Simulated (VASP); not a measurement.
The electronic bands computed for BaTiO3, space group Pm-3m.

Computed with VASP 6.6.1: LDA, no spin polarisation; plane waves and PAW (Ba_sv_GW, Ti_sv_GW, O_GW). Run with PAW datasets (Ba_sv_GW, Ti_sv_GW, O_GW), PAW release LDA 64, 6×6×6 k-mesh, ENCUT 440 eV, ISMEAR 0, SIGMA 0.01 eV.

The highest empty bands on the path are converged less tightly, to about 0.1 eV. The electronic bands at the labelled points (eV, zero at the valence-band top; v1 is the highest filled band, c1 the lowest empty one):

| point | v4 | v3 | v2 | v1 | c1 | c2 | c3 | c4 |
| --- | --- | --- | --- | --- | --- | --- | --- | --- |
| Γ | -1.13 | -0.11 | -0.11 | -0.11 | 1.71 | 1.71 | 1.71 | 3.99 |
| 0.55 of the way | -1.61 | -1.32 | -0.48 | -0.48 | 1.78 | 2.81 | 2.81 | 3.99 |
| X | -1.84 | -1.84 | -0.68 | -0.68 | 1.84 | 3.49 | 3.49 | 3.99 |
| 0.45 of the way | -1.44 | -1.21 | -1.09 | -0.57 | 2.63 | 3.49 | 3.58 | 4.60 |
| M | -1.71 | -0.83 | -0.83 | -0.05 | 3.51 | 3.51 | 3.92 | 4.83 |
| 0.45 of the way | -1.49 | -1.04 | -0.99 | -0.42 | 2.77 | 2.90 | 3.17 | 4.60 |
| Γ | -1.13 | -0.11 | -0.11 | -0.11 | 1.71 | 1.71 | 1.71 | 3.99 |
| 0.45 of the way | -2.28 | -0.68 | -0.68 | -0.67 | 2.97 | 3.00 | 3.00 | 5.71 |
| R | -2.35 | 0.00 | 0.00 | 0.00 | 4.18 | 4.18 | 4.18 | 6.76 |
| 0.45 of the way | -2.23 | -0.81 | -0.51 | -0.40 | 3.41 | 3.76 | 3.78 | 6.15 |
| X | -1.84 | -1.84 | -0.68 | -0.68 | 1.84 | 3.49 | 3.49 | 3.99 |
| jump to M | -1.71 | -0.83 | -0.83 | -0.05 | 3.51 | 3.51 | 3.92 | 4.83 |
| 0.45 of the way | -2.47 | -0.57 | -0.57 | -0.03 | 3.77 | 3.77 | 4.03 | 6.07 |
| R | -2.35 | 0.00 | 0.00 | 0.00 | 4.18 | 4.18 | 4.18 | 6.76 |

Of the projections kept (Ba, Ti, O), the largest for each band there; the rest of the weight can lie on other orbitals:

| point | v4 | v3 | v2 | v1 | c1 | c2 | c3 | c4 |
| --- | --- | --- | --- | --- | --- | --- | --- | --- |
| Γ | O 0.96 | O 0.94 | O 0.94 | O 0.94 | Ti 0.96 | Ti 0.96 | Ti 0.96 | Ti 0.95 |
| X | O 0.71 | O 0.71 | O 0.94 | O 0.94 | Ti 0.99 | Ti 0.79 | Ti 0.79 | Ti 0.95 |
| M | O 0.88 | O 0.87 | O 0.87 | O 0.98 | Ti 0.81 | Ti 0.81 | Ti 0.85 | Ti 0.88 |
| Γ | O 0.96 | O 0.94 | O 0.94 | O 0.94 | Ti 0.96 | Ti 0.96 | Ti 0.96 | Ti 0.95 |
| R | O 0.58 | O 0.98 | O 0.98 | O 0.98 | Ti 0.81 | Ti 0.81 | Ti 0.81 | Ba 0.82 |
| X | O 0.71 | O 0.71 | O 0.94 | O 0.94 | Ti 0.99 | Ti 0.79 | Ti 0.79 | Ti 0.95 |

**Question.** What are the main numbers here, and why do they look so?

The 40 valence electrons fill 20 bands exactly, which allows a gap. On this path the gap is indirect, 1.71 eV, with the valence top at R and the conduction bottom at Γ. The least direct gap is 1.82 eV.

Measured cost: 32 s on 8 MPI ranks of AMD EPYC 7R43 (Zen 3), shared host (VASP, SCF and bands, LDA, BaTiO3, 5 atoms, k-mesh 6×6×6, cutoff 440 eV).

[Hosts, paths, dates, database ids (printed as entryN), source tags and the programs' standing remarks are cut or masked in the printed files.]

[Pressures printed for these runs are not shown converged in the cutoff: they can be off by several GPa and have the wrong sign.]

[In band tables of VASP the shares of atoms and orbitals are scaled to a sum of 1 inside the atoms' spheres.]
